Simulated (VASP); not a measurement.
# VOs (P-6m2) in VASP: notebook, part 2 of 2

VASP 6.6.1.

## 4. Single point, r2SCAN, collinear spin, ferromagnetic start (volume scaled by 0.8)

The input, POSCAR:

```
VOs
1.0
    2.5653244619      0.0000000000      0.0000000000
   -1.2826622310      2.2216361530      0.0000000000
    0.0000000000      0.0000000000      3.9527965454
V Os
1 1
Direct
    0.6666666667      0.3333333333      0.0000000000
    0.0000000000      0.0000000000      0.5000000000
```

The input, INCAR.step1:

```
SYSTEM = VOs
ALGO = Normal ; EDIFF = 1E-4
ENCUT = 520 ; GGA = PE
ISMEAR = -1 ; ISPIN = 2
LASPH = .TRUE. ; LCHARG = .FALSE.
LMAXMIX = 4 ; LREAL = .FALSE.
LWAVE = .TRUE. ; MAGMOM = 2 0
NBANDS = 22 ; NELM = 150
PREC = Accurate ; SIGMA = 0.08
```

The input, INCAR.step2:

```
SYSTEM = VOs
ALGO = Normal ; EDIFF = 1E-7
ENCUT = 520 ; ISIF = 2
ISMEAR = -1 ; ISPIN = 2
ISTART = 1 ; LASPH = .TRUE.
LCHARG = .TRUE. ; LELF = .TRUE.
LMAXMIX = 4 ; LMIXTAU = .TRUE.
LORBIT = 11 ; LREAL = .FALSE.
LVHAR = .TRUE. ; LWAVE = .FALSE.
MAGMOM = 2 0 ; METAGGA = R2SCAN
NBANDS = 22 ; NELM = 150
PREC = Accurate ; SIGMA = 0.08
```

The input, KPOINTS:

```
k-points
0
G
  12 12 7
  0 0 0
```

Potentials or basis: VASP PAW PBE potentials, release 64 (V_sv, Os).

Command:

```console
$ cat potpaw_PBE.64/V_sv/POTCAR potpaw_PBE.64/Os/POTCAR > POTCAR
$ cp INCAR.step1 INCAR
$ mpirun -np 1 vasp_std > vasp.out
$ cp INCAR.step2 INCAR
$ mpirun -np 1 vasp_std > vasp.out
```

OUTCAR:

```text
SYSTEM = VOs
   EDIFF = 1E-7
   ENCUT = 520
   ISIF = 2
   ISMEAR = -1
   ISPIN = 2
   ISTART = 1
   LASPH = .TRUE.
   LORBIT = 11
   LREAL = .FALSE.
   METAGGA = R2SCAN
   NELM = 150
   PREC = Accurate

 ion  position               nearest neighbor table
   1  0.667  0.333  0.000-   2 2.47   2 2.47   2 2.47   2 2.47   2 2.47   2 2.47
   2  0.000  0.000  0.500-   1 2.47   1 2.47   1 2.47   1 2.47   1 2.47   1 2.47

  LATTYP: Found a hexagonal cell.
 ALAT       =     2.5653244619
 C/A-ratio  =     1.5408563728

  Lattice vectors:

 A1 = (   2.5653244619,   0.0000000000,   0.0000000000)
[... 1415 lines left out ...]

 VOLUME and BASIS-vectors are now :
 -----------------------------------------------------------------------------
  energy-cutoff  :      520.00
  volume of cell :       22.53
      direct lattice vectors                 reciprocal lattice vectors
     2.565324462  0.000000000  0.000000000     0.389814238  0.225059355  0.000000000
    -1.282662231  2.221636153  0.000000000     0.000000000  0.450118710  0.000000000
     0.000000000  0.000000000  3.952796545     0.000000000  0.000000000  0.252985447

 POSITION                                       TOTAL-FORCE (eV/Angst)
 -----------------------------------------------------------------------------------
      1.28266      0.74055      0.00000        -0.000000      0.000000      0.000000
      0.00000      0.00000      1.97640         0.000000      0.000000      0.000000
 -----------------------------------------------------------------------------------
    total drift:                               -0.000000      0.000000      0.000000

  FREE ENERGIE OF THE ION-ELECTRON SYSTEM (eV)
  ---------------------------------------------------
  free  energy   TOTEN  =       -65.9116554937 eV

  energy  without entropy=      -65.8565377376  energy(sigma->0) =      -65.88409662

 total charge

# of ion       s       p       d       tot
------------------------------------------
    1        2.393   6.336   3.388  12.116
    2        0.831   0.903   6.516   8.250
--------------------------------------------------
tot          3.223   7.239   9.904  20.366

 magnetization (x)

# of ion       s       p       d       tot
------------------------------------------
    1        0.000   0.001   0.016   0.017
    2       -0.000   0.001  -0.000   0.001
--------------------------------------------------
tot          0.000   0.002   0.015   0.018
```

OUTCAR.step1:

```text
SYSTEM = VOs
   EDIFF = 1E-4
   ENCUT = 520
   GGA = PE
   ISMEAR = -1
   ISPIN = 2
   LASPH = .TRUE.
   LREAL = .FALSE.
[... 1441 lines left out ...]
      1.28266      0.74055      0.00000         0.000000     -0.000000      0.000000
      0.00000      0.00000      1.97640        -0.000000      0.000000      0.000000
 -----------------------------------------------------------------------------------
    total drift:                                0.000000     -0.000000      0.000000

  FREE ENERGIE OF THE ION-ELECTRON SYSTEM (eV)
  ---------------------------------------------------
  free  energy   TOTEN  =       -18.8801310733 eV

  energy  without entropy=      -18.8238495579  energy(sigma->0) =      -18.85199032
```

OSZICAR.step1:

```text
N       E                     dE             d eps       ncg     rms          rms(c)
DAV:   1     0.220904738197E+03    0.22090E+03   -0.11483E+04  6712   0.105E+03
DAV:   2    -0.132411074594E+02   -0.23415E+03   -0.22251E+03  6892   0.363E+02
DAV:   3    -0.199077517907E+02   -0.66666E+01   -0.66058E+01  7804   0.680E+01
DAV:   4    -0.199427011570E+02   -0.34949E-01   -0.34943E-01  7360   0.514E+00
DAV:   5    -0.199429524356E+02   -0.25128E-03   -0.25128E-03  7918   0.422E-01    0.342E+01
DAV:   6    -0.194335652762E+02    0.50939E+00   -0.55814E+00  7186   0.200E+01    0.155E+01
DAV:   7    -0.201077588039E+02   -0.67419E+00   -0.15887E+01  8056   0.229E+01    0.131E+01
DAV:   8    -0.188649119177E+02    0.12428E+01   -0.53448E+00  7510   0.146E+01    0.341E+00
DAV:   9    -0.188814748295E+02   -0.16563E-01   -0.46543E-02  7222   0.194E+00    0.138E+00
DAV:  10    -0.188798962428E+02    0.15786E-02   -0.41547E-03  7866   0.410E-01    0.509E-01
DAV:  11    -0.188799409810E+02   -0.44738E-04   -0.29410E-03  7446   0.437E-01    0.196E-01
DAV:  12    -0.188800803161E+02   -0.13934E-03   -0.16842E-04  5572   0.964E-02    0.101E-01
DAV:  13    -0.188801310733E+02   -0.50757E-04   -0.90550E-05  3680   0.490E-02
   1 F= -.18880131E+02 E0= -.18851990E+02  d E =-.562815E-01  mag=     0.0130
```

Wall time 4.2 min (1 thread of Intel Xeon Platinum 8259CL at 2.50GHz (Skylake/Cascade Lake), shared host); peak memory 0.2 GiB.

Results:

```yaml
Free_energy: -65.9117 eV
Pressure: 94.3 GPa
Net_moment: 0.02 μB per cell
Valence_electrons_inside_the_program's_atomic_spheres: V 12.12; Os 8.25
```

Caveat: the PAW data sets were made with another functional, which shifts forces and pressure a little; spin-orbit coupling is left out, which moves the levels of the heavy elements.

## 5. Single point, r2SCAN, collinear spin, ferromagnetic start (volume scaled by 0.86)

The input, POSCAR:

```
VOs
1.0
    2.6279178844      0.0000000000      0.0000000000
   -1.3139589422      2.2758436469      0.0000000000
    0.0000000000      0.0000000000      4.0492440192
V Os
1 1
Direct
    0.6666666667      0.3333333333      0.0000000000
    0.0000000000      0.0000000000      0.5000000000
```

The input, INCAR.step1:

```
SYSTEM = VOs
PREC = Accurate
ENCUT = 520
ISMEAR = -1
SIGMA = 0.08
LREAL = .False.
LASPH = .True.
NELM = 150
ISPIN = 2
MAGMOM = 2 0
LMAXMIX = 4
NBANDS = 22
GGA = PE
ALGO = Normal
EDIFF = 1E-4
LWAVE = .True.
LCHARG = .False.
```

The input, INCAR.step2:

```
SYSTEM = VOs
PREC = Accurate
ENCUT = 520
EDIFF = 1E-6
ISMEAR = -1
SIGMA = 0.08
LREAL = .False.
LASPH = .True.
NELM = 150
ALGO = Normal
ISIF = 2
LWAVE = .False.
LCHARG = .False.
ISPIN = 2
MAGMOM = 2 0
LORBIT = 11
LMAXMIX = 4
METAGGA = R2SCAN
LMIXTAU = .True.
NBANDS = 22
ISTART = 1
```

The input, KPOINTS:

```
Automatic mesh
0
Gamma
  12 12 7
  0 0 0
```

Command:

```console
$ cat potpaw_PBE.64/V_sv/POTCAR potpaw_PBE.64/Os/POTCAR > POTCAR
$ cp INCAR.step1 INCAR
$ mpirun -np 1 vasp_std > vasp.out
$ cp INCAR.step2 INCAR
$ mpirun -np 1 vasp_std > vasp.out
```

Run time: 5 min. Hardware: 1 thread of Intel Xeon Platinum 8259CL at 2.50GHz (Skylake/Cascade Lake), shared host; peak memory 0.2 GiB.

It converged, with:

```
Free energy                                           : -66.6725 eV
Pressure                                              : 52.2 GPa
Net moment                                            : 0.00 μB per cell
Valence electrons inside the program's atomic spheres : V 11.91; Os 7.96
```

Stress tensor (GPa, compression positive):
```
52.43  0.00  0.00
 0.00 52.43  0.00
 0.00  0.00 51.69
```

Levels at points of the mesh, in eV from the Fermi level:
Spin up:
| k point | band 7 | band 8 | band 9 | band 10 | band 11 | band 12 | band 13 | band 14 |
| --- | --- | --- | --- | --- | --- | --- | --- | --- |
| (0.00, 0.00, 0.00) | -2.63 | -2.63 | -0.39 | -0.15 | -0.15 | 0.42 | 0.42 | 1.47 |
| (0.50, 0.00, 0.00) | -4.82 | -2.22 | -1.78 | -0.42 | 0.28 | 3.37 | 3.92 | 4.25 |
Spin down:
```tsv
k point	band 7	band 8	band 9	band 10	band 11	band 12	band 13	band 14
(0.00, 0.00, 0.00)	-2.63	-2.63	-0.39	-0.15	-0.15	0.42	0.42	1.47
(0.50, 0.00, 0.00)	-4.82	-2.22	-1.78	-0.42	0.28	3.37	3.92	4.25
```

Caveat: the PAW data sets were made with another functional, which shifts forces and pressure a little; spin-orbit coupling is left out, which moves the levels of the heavy elements.

## 6. Single point, r2SCAN, collinear spin, ferromagnetic start (volume scaled by 0.92)

The input, POSCAR:

```
VOs
1.0
    2.6876636393      0.0000000000      0.0000000000
   -1.3438318196      2.3275849884      0.0000000000
    0.0000000000      0.0000000000      4.1413036464
V Os
1 1
Direct
    0.6666666667      0.3333333333      0.0000000000
    0.0000000000      0.0000000000      0.5000000000
```

The input, INCAR.step1:

```
SYSTEM = VOs
PREC = Accurate ; ENCUT = 520
ISMEAR = -1 ; SIGMA = 0.08
LREAL = .False. ; LASPH = .True.
NELM = 150 ; ISPIN = 2
MAGMOM = 2 0 ; LMAXMIX = 4
NBANDS = 22 ; GGA = PE
ALGO = Normal ; EDIFF = 1E-4
LWAVE = .True. ; LCHARG = .False.
```

The input, INCAR.step2:

```
SYSTEM = VOs
PREC = Accurate ; ENCUT = 520
EDIFF = 1E-6 ; ISMEAR = -1
SIGMA = 0.08 ; LREAL = .False.
LASPH = .True. ; NELM = 150
ALGO = Normal ; ISIF = 2
LWAVE = .False. ; LCHARG = .False.
ISPIN = 2 ; MAGMOM = 2 0
LORBIT = 11 ; LMAXMIX = 4
METAGGA = R2SCAN ; LMIXTAU = .True.
NBANDS = 22 ; ISTART = 1
```

KPOINTS is that of step 5.

Potentials or basis: VASP PAW PBE potentials, release 64 (V_sv, Os).

Command:

```console
$ cat potpaw_PBE.64/V_sv/POTCAR potpaw_PBE.64/Os/POTCAR > POTCAR
$ cp INCAR.step1 INCAR
$ mpirun -np 1 vasp_std > vasp.out
$ cp INCAR.step2 INCAR
$ mpirun -np 1 vasp_std > vasp.out
```

Run time: 6.3 min. Hardware: 1 thread of Intel Xeon Platinum 8259CL at 2.50GHz (Skylake/Cascade Lake), shared host; peak memory 0.21 GiB.

Results (log left out):

```
Free energy                                           : -67.0553 eV
Pressure                                              : 21.9 GPa
Net moment                                            : 0.00 μB per cell
Valence electrons inside the program's atomic spheres : V 11.74; Os 7.71
```

Stress tensor (GPa, compression positive):
```
22.50  0.00  0.00
 0.00 22.50  0.00
 0.00  0.00 20.79
```

Levels at points of the mesh, in eV from the Fermi level:
Spin up:
```tsv
k point	band 8	band 9	band 10	band 11	band 12	band 13
(0.00, 0.00, 0.00)	-2.37	-0.31	-0.13	-0.13	0.42	0.42
(0.50, 0.00, 0.00)	-2.00	-1.77	-0.39	0.27	3.05	3.55
```
Spin down:
```csv
k point,band 8,band 9,band 10,band 11,band 12,band 13
"(0.00, 0.00, 0.00)",-2.37,-0.31,-0.13,-0.13,0.42,0.42
"(0.50, 0.00, 0.00)",-2.00,-1.77,-0.39,0.27,3.05,3.55
```

Caveat: the PAW data sets were made with another functional, which shifts forces and pressure a little; spin-orbit coupling is left out, which moves the levels of the heavy elements.

## 7. Single point, r2SCAN, collinear spin, ferromagnetic start (volume scaled by 0.96)

The input, POSCAR:

```
VOs
1.0
    2.7260640222      0.0000000000      0.0000000000
   -1.3630320111      2.3608406956      0.0000000000
    0.0000000000      0.0000000000      4.2004731212
V Os
1 1
Direct
    0.6666666667      0.3333333333      0.0000000000
    0.0000000000      0.0000000000      0.5000000000
```

The input, INCAR.step1:

```
SYSTEM = VOs
PREC = Accurate
ENCUT = 520
ISMEAR = -1
SIGMA = 0.08
LREAL = .False.
LASPH = .True.
NELM = 150
ISPIN = 2
MAGMOM = 2 0
LMAXMIX = 4
NBANDS = 22
GGA = PE
ALGO = Normal
EDIFF = 1E-4
LWAVE = .True.
LCHARG = .False.
```

The input, INCAR.step2:

```
SYSTEM = VOs
PREC = Accurate
ENCUT = 520
EDIFF = 1E-6
ISMEAR = -1
SIGMA = 0.08
LREAL = .False.
LASPH = .True.
NELM = 150
ALGO = Normal
ISIF = 2
LWAVE = .False.
LCHARG = .False.
ISPIN = 2
MAGMOM = 2 0
LORBIT = 11
LMAXMIX = 4
METAGGA = R2SCAN
LMIXTAU = .True.
NBANDS = 22
ISTART = 1
```

The input, KPOINTS:

```
regular mesh
0
Gamma
  12 12 7
  0 0 0
```

Potentials or basis: VASP PAW PBE potentials, release 64 (V_sv, Os).

Command:

```console
$ cat potpaw_PBE.64/V_sv/POTCAR potpaw_PBE.64/Os/POTCAR > POTCAR
$ cp INCAR.step1 INCAR
$ mpirun -np 1 vasp_std > vasp.out
$ cp INCAR.step2 INCAR
$ mpirun -np 1 vasp_std > vasp.out
```

OUTCAR:

```text
SYSTEM = VOs
   PREC = Accurate
   ENCUT = 520
   EDIFF = 1E-6
   ISMEAR = -1
   LREAL = .False.
   LASPH = .True.
   NELM = 150
   ISIF = 2
   ISPIN = 2
   LORBIT = 11
   METAGGA = R2SCAN
   ISTART = 1

 ion  position               nearest neighbor table
   1  0.667  0.333  0.000-   2 2.62   2 2.62   2 2.62   2 2.62   2 2.62   2 2.62
   2  0.000  0.000  0.500-   1 2.62   1 2.62   1 2.62   1 2.62   1 2.62   1 2.62

  LATTYP: Found a hexagonal cell.
 ALAT       =     2.7260640222
 C/A-ratio  =     1.5408563728

  Lattice vectors:

 A1 = (   2.7260640222,   0.0000000000,   0.0000000000)
 A2 = (  -1.3630320111,   2.3608406956,   0.0000000000)
 A3 = (   0.0000000000,   0.0000000000,   4.2004731212)

Analysis of symmetry for initial positions (statically):
=====================================================================
 Subroutine PRICEL returns:
 Original cell was already a primitive cell.

 Routine SETGRP: Setting up the symmetry group for a
 hexagonal supercell.

 Subroutine GETGRP returns: Found 12 space group operations
 (whereof 12 operations were pure point group operations)
 out of a pool of 24 trial point group operations.

The static configuration has the point symmetry D_3h.

Analysis of symmetry for dynamics (positions and initial velocities):
=====================================================================
 Subroutine PRICEL returns:
 Original cell was already a primitive cell.

 Routine SETGRP: Setting up the symmetry group for a
 hexagonal supercell.

 Subroutine GETGRP returns: Found 12 space group operations
 (whereof 12 operations were pure point group operations)
 out of a pool of 24 trial point group operations.

The dynamic configuration has the point symmetry D_3h.

Analysis of structural, dynamic, and magnetic symmetry:
=====================================================================
 Subroutine PRICEL returns:
 Original cell was already a primitive cell.

 Routine SETGRP: Setting up the symmetry group for a
 hexagonal supercell.
[... 146 lines left out ...]
  ext. energy  EPLUGINS =         0.00000000
  ---------------------------------------------------
  free energy    TOTEN  =       -67.21776331 eV

  energy without entropy =      -67.17882811  energy(sigma->0) =      -67.19829571

 E-fermi :   9.6576     XC(G=0): -14.7894

 val. band max:        9.6534448101   @ k =   0.3333   0.3333   0.1429
 cond. band min:       9.6599083322   @ k =   0.3333   0.2500   0.1429
 fundamental gap:      0.0064635221
 Fermi energy:         9.6575995173

 spin component 1

 k-point     1 :       0.0000    0.0000    0.0000
  band No.  band energies     occupation
      1     -57.6679      1.00000
      2     -30.3800      1.00000
      3     -30.0808      1.00000
      4     -30.0807      1.00000
      5      -0.1442      1.00000
      6       3.5139      1.00000
[... 589 lines left out ...]
     21      28.4003      0.00000
     22      31.4014      0.00000

 [... further k-points ...]

 spin component 2

 k-point     1 :       0.0000    0.0000    0.0000
  band No.  band energies     occupation
      1     -56.2475      1.00000
      2     -29.0502      1.00000
      3     -28.6138      1.00000
      4     -28.6138      1.00000
      5       0.1471      1.00000
      6       3.9798      1.00000
[... 589 lines left out ...]
     21      28.8044      0.00000
     22      31.8011      0.00000

 [... further k-points ...]

------------------------ aborting loop because EDIFF is reached ----------------------------------------

  FORCE on cell =-STRESS in cart. coord.  units (eV):
  Direction    XX          YY          ZZ          XY          YZ          ZX
  --------------------------------------------------------------------------------------
  -------------------------------------------------------------------------------------
  Total        1.9141854      1.9141854      1.1995689      0.0000000     -0.0000000      0.0000000
  in kB      113.4471641    113.4471641     71.0943090      0.0000000     -0.0000000      0.0000000
  external PRESSURE =      99.3295457 kB  Pullay stress =       0.0000000 kB

 VOLUME and BASIS-vectors are now :
 -----------------------------------------------------------------------------
  energy-cutoff  :      520.00
  volume of cell :       27.03
      direct lattice vectors                 reciprocal lattice vectors
     2.726064022  0.000000000  0.000000000     0.366829242  0.211788962  0.000000000
    -1.363032011  2.360840696  0.000000000     0.000000000  0.423577924  0.000000000
     0.000000000  0.000000000  4.200473121     0.000000000  0.000000000  0.238068420

 POSITION                                       TOTAL-FORCE (eV/Angst)
 -----------------------------------------------------------------------------------
      1.36303      0.78695      0.00000         0.000000      0.000000      0.000000
      0.00000      0.00000      2.10024        -0.000000      0.000000      0.000000
 -----------------------------------------------------------------------------------
    total drift:                               -0.000000      0.000000      0.000000

  FREE ENERGIE OF THE ION-ELECTRON SYSTEM (eV)
  ---------------------------------------------------
  free  energy   TOTEN  =       -67.2177633115 eV

  energy  without entropy=      -67.1788281078  energy(sigma->0) =      -67.19829571

 total charge

# of ion       s       p       d       tot
------------------------------------------
    1        2.326   6.262   3.059  11.647
    2        0.706   0.716   6.153   7.575
--------------------------------------------------
tot          3.031   6.978   9.212  19.221

 magnetization (x)

# of ion       s       p       d       tot
------------------------------------------
    1        0.021   0.047   1.100   1.167
    2       -0.007   0.046  -0.147  -0.108
--------------------------------------------------
tot          0.013   0.093   0.952   1.059
```

OUTCAR.step1:

```text
SYSTEM = VOs
   PREC = Accurate
   ENCUT = 520
   ISMEAR = -1
   LREAL = .False.
   LASPH = .True.
[... 1442 lines left out ...]
      1.36303      0.78695      0.00000        -0.000000     -0.000000      0.000000
      0.00000      0.00000      2.10024         0.000000      0.000000      0.000000
 -----------------------------------------------------------------------------------
    total drift:                               -0.000001      0.000000      0.000000

  FREE ENERGIE OF THE ION-ELECTRON SYSTEM (eV)
  ---------------------------------------------------
  free  energy   TOTEN  =       -20.2422714776 eV

  energy  without entropy=      -20.1742961222  energy(sigma->0) =      -20.20828380
```

Run time: 8 min. Hardware: 1 thread of Intel Xeon Platinum 8259CL at 2.50GHz (Skylake/Cascade Lake), shared host; peak memory 0.21 GiB.

Results:

| Quantity | Value |
| --- | --- |
| Free energy | -67.2178 eV |
| Pressure | 9.9 GPa |
| Net moment | 1.23 μB per cell |
| Site moments | V +1.17; Os -0.11 μB |
| Valence electrons inside the program's atomic spheres | V 11.65; Os 7.58 |

Levels at points of the mesh, in eV from the Fermi level:
Spin up:
```tsv
k point	band 9	band 10	band 11	band 12	band 13	band 14
(0.00, 0.00, 0.00)	-0.80	-0.26	-0.26	-0.26	-0.26	0.94
(0.50, 0.00, 0.00)	-2.02	-0.77	-0.26	2.34	3.18	3.30
```
Spin down:
| k point | band 6 | band 7 | band 8 | band 9 | band 10 | band 11 | band 12 | band 13 | band 14 | band 15 |
| --- | --- | --- | --- | --- | --- | --- | --- | --- | --- | --- |
| (0.00, 0.00, 0.00) | -5.68 | -2.21 | -2.21 | -0.06 | -0.06 | 0.35 | 1.18 | 1.18 | 1.26 | 3.29 |
| (0.50, 0.00, 0.00) | -5.00 | -4.13 | -1.78 | -1.36 | 0.04 | 0.88 | 3.00 | 3.99 | 4.06 | 5.31 |

Caveat: the PAW data sets were made with another functional, which shifts forces and pressure a little; spin-orbit coupling is left out, which moves the levels of the heavy elements.

## 8. The runs side by side

```csv
cell,gap on the mesh (eV),pressure (GPa),moment (μB)
"a = 2.406, b = 2.406, c = 3.707 Å, angles 90.0, 90.0, 120.0°, 2 atoms",none,275.0,0.00
"a = 2.500, b = 2.500, c = 3.851 Å, angles 90.0, 90.0, 120.0°, 2 atoms",none,153.8,0.00
"a = 2.565, b = 2.565, c = 3.953 Å, angles 90.0, 90.0, 120.0°, 2 atoms",none,94.3,0.02
"a = 2.628, b = 2.628, c = 4.049 Å, angles 90.0, 90.0, 120.0°, 2 atoms",none,52.2,0.00
"a = 2.688, b = 2.688, c = 4.141 Å, angles 90.0, 90.0, 120.0°, 2 atoms",none,21.9,0.00
"a = 2.726, b = 2.726, c = 4.200 Å, angles 90.0, 90.0, 120.0°, 2 atoms",none,9.9,1.23
```

Alike in all rows: task single point; level r2SCAN; potentials or basis VASP PAW PBE potentials, release 64 (V_sv, Os); spin collinear, ferromagnetic start; k mesh 12 × 12 × 7; cutoff (eV) 520; smearing fermi-dirac 0.08 eV.

Caveats: the PAW data sets were made with another functional, which shifts forces and pressure a little; spin-orbit coupling is left out, which moves the levels of the heavy elements.

Absolute energies hang on the potentials; compare differences alone.
